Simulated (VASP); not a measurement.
# LiPb (P4/mmm) in VASP: a series of runs

The runs below take LiPb through single point, with PBEsol.

All numbers are computed with VASP 6.6.1; they aren't measurements. Logs are shortened: lines on timing, memory, paths and dates and some standing lists are left out, and cuts for length are marked.

## (1) The cell of the first run

It takes space group P4/mmm (No. 123, tetragonal). The conventional cell has a = 3.522 Å, b = 3.522 Å, c = 3.434 Å, α = 90.00°, β = 90.00°, γ = 90.00°. Within 4.0 Å of Li (site symmetry 4/mmm) lie 8 Pb at 3.02 Å and 6 Li at 3.43 to 3.52 Å. Within 4.0 Å of Pb (site symmetry 4/mmm) lie 8 Li at 3.02 Å and 6 Pb at 3.43 to 3.52 Å.

## (2) Single point, PBEsol (strain +0.000 along x and y, -0.025 along z)

The input, INCAR:

```
SYSTEM = LiPb
PREC = Accurate
ENCUT = 520
EDIFF = 1E-6
ISMEAR = 0
SIGMA = 0.15
LREAL = .FALSE.
LASPH = .TRUE.
NELM = 100
ALGO = Fast
ISIF = 2
LWAVE = .FALSE.
LCHARG = .FALSE.
GGA = PS
NBANDS = 16
```

The input, KPOINTS:

```
Automatic mesh
0
G
  14 14 14
  0 0 0
```

The input, POSCAR:

```
LiPb
1.0
    3.5220000000      0.0000000000      0.0000000000
    0.0000000000      3.5220000000      0.0000000000
    0.0000000000      0.0000000000      3.4339500000
Li Pb
1 1
Direct
    0.5000000000      0.5000000000      0.5000000000
    0.0000000000      0.0000000000      0.0000000000
```

Potentials or basis: VASP PAW PBE potentials, release 64 (Li_sv, Pb_d).

Run with:

```console
$ cat potpaw_PBE.64/Li_sv/POTCAR potpaw_PBE.64/Pb_d/POTCAR > POTCAR
$ mpirun -np 1 vasp_std > vasp.out
```

OUTCAR:

```text
SYSTEM = LiPb
   PREC = Accurate
   ENCUT = 520
   EDIFF = 1E-6
   ISMEAR = 0
   LREAL = .FALSE.
   LASPH = .TRUE.
   NELM = 100
   ISIF = 2
   GGA = PS

 ion  position               nearest neighbor table
   1  0.500  0.500  0.500-   2 3.02   2 3.02   2 3.02   2 3.02   2 3.02   2 3.02   2 3.02   2 3.02

   2  0.000  0.000  0.000-   1 3.02   1 3.02   1 3.02   1 3.02   1 3.02   1 3.02   1 3.02   1 3.02

  LATTYP: Found a simple tetragonal cell.
 ALAT       =     3.5220000000
 C/A-ratio  =     0.9750000000

  Lattice vectors:

 A1 = (   3.5220000000,   0.0000000000,   0.0000000000)
 A2 = (   0.0000000000,   3.5220000000,   0.0000000000)
 A3 = (   0.0000000000,   0.0000000000,   3.4339500000)

Analysis of symmetry for initial positions (statically):
=====================================================================
 Subroutine PRICEL returns:
 Original cell was already a primitive cell.

 Routine SETGRP: Setting up the symmetry group for a
 simple tetragonal supercell.

 Subroutine GETGRP returns: Found 16 space group operations
 (whereof 16 operations were pure point group operations)
 out of a pool of 16 trial point group operations.

The static configuration has the point symmetry D_4h.

Analysis of symmetry for dynamics (positions and initial velocities):
=====================================================================
 Subroutine PRICEL returns:
 Original cell was already a primitive cell.

 Routine SETGRP: Setting up the symmetry group for a
 simple tetragonal supercell.

 Subroutine GETGRP returns: Found 16 space group operations
 (whereof 16 operations were pure point group operations)
 out of a pool of 16 trial point group operations.

The dynamic configuration has the point symmetry D_4h.

 Subroutine INISYM returns: Found 16 space group operations
 (whereof 16 operations are pure point group operations),
 and found     1 'primitive' translations

----------------------------------------------------------------------------------------

                                     Primitive cell

  volume of cell :      42.5964

  direct lattice vectors                    reciprocal lattice vectors
     3.522000000  0.000000000  0.000000000     0.283929585  0.000000000  0.000000000
     0.000000000  3.522000000  0.000000000     0.000000000  0.283929585  0.000000000
     0.000000000  0.000000000  3.433950000     0.000000000  0.000000000  0.291209831

  length of vectors
     3.522000000  3.522000000  3.433950000     0.283929585  0.283929585  0.291209831

  position of ions in fractional coordinates (direct lattice)
     0.500000000  0.500000000  0.500000000
     0.000000000  0.000000000  0.000000000

  ion indices of the primitive-cell ions
   primitive index   ion index
                 1           1
                 2           2

----------------------------------------------------------------------------------------

 KPOINTS: Automatic mesh

Automatic generation of k-mesh.
 Grid dimensions read from file:
 generate k-points for:   14   14   14

 Generating k-lattice:

  Cartesian coordinates                     Fractional coordinates (reciprocal lattice)
     0.020280685  0.000000000  0.000000000     0.071428571  0.000000000  0.000000000
     0.000000000  0.020280685  0.000000000     0.000000000  0.071428571  0.000000000
     0.000000000  0.000000000  0.020800702     0.000000000  0.000000000  0.071428571

  Length of vectors
     0.020280685  0.020280685  0.020800702

  Shift w.r.t. Gamma in fractional coordinates (k-lattice)
     0.000000000  0.000000000  0.000000000

 Subroutine IBZKPT returns following result:
 ===========================================

 Found    288 irreducible k-points:

 Following reciprocal coordinates:
            Coordinates               Weight
  0.000000  0.000000  0.000000      1.000000
  0.071429  0.000000  0.000000      4.000000
  0.142857  0.000000  0.000000      4.000000
  0.214286  0.000000  0.000000      4.000000
  0.285714  0.000000  0.000000      4.000000
  0.357143  0.000000  0.000000      4.000000
[... 16 lines left out ...]
  0.285714  0.214286  0.000000      8.000000
  0.357143  0.214286  0.000000      8.000000
 [... further k-points ...]
   k-points           NKPTS =    288   k-points in BZ     NKDIM =    288   number of bands    NBANDS=     16
   number of dos      NEDOS =    301   number of ions     NIONS =      2
   total plane-waves  NPLWV =  21952
   dimension x,y,z NGX =    28 NGY =   28 NGZ =   28
   dimension x,y,z NGXF=    56 NGYF=   56 NGZF=   56
   ions per type =               1   1
   NGX,Y,Z   is equivalent  to a cutoff of  13.22, 13.22, 13.56 a.u.
   NGXF,Y,Z  is equivalent  to a cutoff of  26.43, 26.43, 27.11 a.u.
 SYSTEM =  LiPb
   PREC   = accura    normal or accurate (medium, high low for compatibility)
   ISTART =      0    job   : 0-new  1-cont  2-samecut
   ICHARG =      2    charge: 1-file 2-atom 10-const
   ISPIN  =      1    spin polarized calculation?
   LNONCOLLINEAR =      F non collinear calculations
   LSORBIT =      F    spin-orbit coupling
   LASPH  =      T    aspherical Exc in radial PAW
   ENCUT  =  520.0 eV  38.22 Ry    6.18 a.u.   6.55  6.55  6.38*2*pi/ulx,y,z
   NELM   =    100;   NELMIN=  2; NELMDL= -5     # of ELM steps
   EDIFF  = 0.1E-05   stopping-criterion for ELM
   LREAL  =      F    real-space projection
   EDIFFG = 0.1E-04   stopping-criterion for IOM
   NSW    =      0    number of steps for IOM
   IBRION =     -1    ionic relax: 0-MD 1-quasi-New 2-CG
   NFREE  =      0    steps in history (QN), initial steepest desc. (CG)
   ISIF   =      2    stress and relaxation
   ISYM   =      2    0-nonsym 1-usesym 2-fastsym
   POTIM  = 0.5000    time-step for ionic-motion
   TEBEG  =    0.0;   TEEND  =   0.0 temperature during run
   PSTRESS=    0.0 pullay stress
   NELECT =      17.0000    total number of electrons
   NUPDOWN=      -1.0000    fix difference up-down
   EMIN   =  10.00;   EMAX   =-10.00  energy-range for DOS
   EFERMI =   0.00;   METHOD = LEGACY
   ISMEAR =     0;   SIGMA  =   0.15  broadening in eV -4-tet -1-fermi 0-gaus
   EFERMI_NEDOS =   21; number of points for ismear=-14 and -15
   IALGO  =     68    algorithm
   IMIX   =      4    mixing-type and parameters
     AMIX     =   0.40;   BMIX     =  1.00
     AMIX_MAG =   1.60;   BMIX_MAG =  1.00
  volume/ion in A,a.u.               =      21.30       143.73
  Fermi-wavevector in a.u.,A,eV,Ry     =   1.205314  2.277713 19.766301  1.452782
  Thomas-Fermi vector in A             =   2.341014
   LORBIT       =      0    0 simple, 1 ext, 2 COOP (PROOUT), +10 PAW based schemes
   GGA     = PS    functional components
   LHFCALC =     F    Hartree Fock is set to
   AEXX    =    0.0000 exact exchange contribution
   IVDW    =     0    specifies the selected vdW correction
   LEPSILON=     F    determine dielectric tensor
   LRPA    =     F    only Hartree local field effects (RPA)
 non-spin polarized calculation
 RMM-DIIS sequential band-by-band and
 Gauss-broadening in eV      SIGMA  =   0.15
  energy-cutoff  :      520.00
  volume of cell :       42.60
 maximum number of plane-waves:      1173
 NGX is ok and might be reduce to    28
   NGX = 13   NGY = 13   NGZ = 13

 number of electron      17.0000011 magnetization

 Free energy of the ion-electron system (eV)
  ---------------------------------------------------
  ext. energy  EPLUGINS =         0.00000000
  ---------------------------------------------------
  free energy    TOTEN  =        -6.55886121 eV

  energy without entropy =       -6.55166154  energy(sigma->0) =       -6.55526138

 E-fermi :   5.7703     XC(G=0):  -9.7355

 val. band max:        5.7684571539   @ k =   0.5000   0.3571   0.3571
 cond. band min:       5.7967627585   @ k =   0.2857   0.2857   0.4286
 fundamental gap:      0.0283056045
 Fermi energy:         5.7702873967

 k-point     1 :       0.0000    0.0000    0.0000
  band No.  band energies     occupation
      1     -40.2004      2.00000
      2     -11.1048      2.00000
      3     -11.0721      2.00000
      4     -10.8147      2.00000
      5     -10.8032      2.00000
      6     -10.8032      2.00000
[... 8 lines left out ...]
     15      18.8086      0.00000
     16      19.0744      0.00000

 k-point     2 :       0.0714    0.0000    0.0000
  band No.  band energies     occupation
      1     -40.2003      2.00000
      2     -11.1020      2.00000
      3     -11.0628      2.00000
      4     -10.8189      2.00000
      5     -10.8072      2.00000
      6     -10.8028      2.00000
[... 8 lines left out ...]
     15      18.5904      0.00000
     16      18.7726      0.00000

 k-point     3 :       0.1429    0.0000    0.0000
  band No.  band energies     occupation
      1     -40.2000      2.00000
      2     -11.0972      2.00000
      3     -11.0339      2.00000
      4     -10.8304      2.00000
      5     -10.8183      2.00000
      6     -10.8018      2.00000
[... 8 lines left out ...]
     15      17.9416      0.00000
     16      18.0892      0.00000

 k-point     4 :       0.2143    0.0000    0.0000
  band No.  band energies     occupation
      1     -40.1997      2.00000
      2     -11.0927      2.00000
      3     -10.9900      2.00000
      4     -10.8470      2.00000
      5     -10.8343      2.00000
      6     -10.8004      2.00000
[... 8 lines left out ...]
     15      16.8583      0.00000
     16      17.6114      0.00000
[... 324 lines left out ...]
 k-point    22 :       0.2143    0.2143    0.0000
  band No.  band energies     occupation
      1     -40.1992      2.00000
      2     -11.0554      2.00000
      3     -10.9296      2.00000
      4     -10.8831      2.00000
      5     -10.8321      2.00000
      6     -10.8299      2.00000
[... 8 lines left out ...]
     15      16.6414      0.00000
     16      17.1324      0.00000

 k-point    23 :       0.2857    0.2143    0.0000
  band No.  band energies     occupation
      1     -40.1988      2.00000
      2     -11.0445      2.00000
      3     -10.9036      2.00000
      4     -10.8849      2.00000
      5     -10.8485      2.00000
      6     -10.8290      2.00000
[... 8 lines left out ...]
     15      16.7324      0.00000
     16      18.3235      0.00000

 k-point    24 :       0.3571    0.2143    0.0000
  band No.  band energies     occupation
      1     -40.1985      2.00000
      2     -11.0374      2.00000
      3     -10.9219      2.00000
      4     -10.8640      2.00000
      5     -10.8422      2.00000
      6     -10.8273      2.00000
[... 8 lines left out ...]
     15      17.0308      0.00000
     16      19.4486      0.00000

 [... further k-points ...]

------------------------ aborting loop because EDIFF is reached ----------------------------------------

  FORCE on cell =-STRESS in cart. coord.  units (eV):
  Direction    XX          YY          ZZ          XY          YZ          ZX
  --------------------------------------------------------------------------------------
  -------------------------------------------------------------------------------------
  Total        0.0421066      0.0421066      0.3156121      0.0000000      0.0000000     -0.0000000
  in kB        1.5837566      1.5837566     11.8711161      0.0000000      0.0000000     -0.0000000
  external PRESSURE =       5.0128765 kB  Pullay stress =       0.0000000 kB

 VOLUME and BASIS-vectors are now :
 -----------------------------------------------------------------------------
  energy-cutoff  :      520.00
  volume of cell :       42.60
      direct lattice vectors                 reciprocal lattice vectors
     3.522000000  0.000000000  0.000000000     0.283929585  0.000000000  0.000000000
     0.000000000  3.522000000  0.000000000     0.000000000  0.283929585  0.000000000
     0.000000000  0.000000000  3.433950000     0.000000000  0.000000000  0.291209831

 POSITION                                       TOTAL-FORCE (eV/Angst)
 -----------------------------------------------------------------------------------
      1.76100      1.76100      1.71697         0.000000      0.000000      0.000000
      0.00000      0.00000      0.00000         0.000000      0.000000      0.000000
 -----------------------------------------------------------------------------------
    total drift:                                0.000000      0.000000      0.000000

  FREE ENERGIE OF THE ION-ELECTRON SYSTEM (eV)
  ---------------------------------------------------
  free  energy   TOTEN  =        -6.5588612117 eV

  energy  without entropy=       -6.5516615419  energy(sigma->0) =       -6.55526138
```

It took 6 min on 1 thread of Oxide Virtual Turin-like, shared host; peak memory 0.26 GiB.

What came out:

* Free energy: -6.5589 eV
* Band gap on the k mesh: zero (an odd number of electrons rules out a gap without spin polarisation)

Caveat: the cell differs from its parent crystal (strain +0.000 along x and y, -0.025 along z); the cutoff is under 1.25 times the usual one of these potentials, so pressure, stress and relaxed cells hold a basis-set (Pulay) error; the PAW data sets were made with another functional, which shifts forces and pressure a little; spin-orbit coupling is left out, which moves the levels of the heavy elements.

(Part 1 of 2 ends here.)

The gap in the log of VASP goes by the Fermi energy; the results here count the filled bands.